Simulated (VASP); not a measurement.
Here is a VASP 6.6.1 calculation.

INCAR

```
SYSTEM = Al3Pd
PREC = Accurate
ENCUT = 500
EDIFF = 1E-7
ISMEAR = -1
SIGMA = 0.05
LREAL = .FALSE.
LASPH = .TRUE.
NELM = 120
ALGO = Normal
ISIF = 3
LWAVE = .FALSE.
LCHARG = .FALSE.
GGA = PS
IBRION = 2
NSW = 60
EDIFFG = -0.01
PSTRESS = 50.0
GGA_COMPAT = .FALSE.
NELMIN = 4
```

KPOINTS

```
Automatic mesh
0
G
  7 7 7
  0 0 0
```

POSCAR

```
Al3Pd
1.0
    3.9469100000      0.0000000000      0.0000000000
    0.0000000000      3.9469100000      0.0000000000
    0.0000000000      0.0000000000      3.9469100000
Pd Al
1 3
Direct
    0.0000000000      0.0000000000      0.0000000000
    0.5000000000      0.5000000000      0.0000000000
    0.5000000000      0.0000000000      0.5000000000
    0.0000000000      0.5000000000      0.5000000000
```

Potentials or basis: VASP PAW PBE potentials, release 64 (Pd, Al).

Launch:

```console
$ cat potpaw_PBE.64/Pd/POTCAR potpaw_PBE.64/Al/POTCAR > POTCAR
$ mpirun -np 1 vasp_std > vasp.out
```

**Question.** Predict the relaxed cell.

**Answer.** a = 3.875 Å, b = 3.875 Å, c = 3.875 Å, α = 90.00°, β = 90.00°, γ = 90.00°.

**Question.** What does it give for the band gap on the k mesh?

**Answer.** Zero (an odd number of electrons rules out a gap without spin polarisation).

The path:
| step | energy change (eV) | largest force (eV/Å) | pressure (GPa) | volume (Å³) |
| --- | --- | --- | --- | --- |
| 1 | 0.0000 | 0.0000 | -1.82 | 61.49 |
| 2 | 0.1466 | 0.0000 | 11.26 | 55.84 |
| 3 | 0.0287 | 0.0000 | 4.97 | 58.20 |

Caveat: the cell is relaxed towards a set pressure, so the run minimises the enthalpy, not the energy; the highest band is partly filled, so the run has too few bands; the PAW data sets were made with another functional, which shifts forces and pressure a little.

Run time: the PBEsol cell relaxation behind this (4 atoms in its input) took 30 s (wall time) on one MPI rank of Intel Xeon (Emerald Rapids). The host was shared with other jobs, which can slow a run.
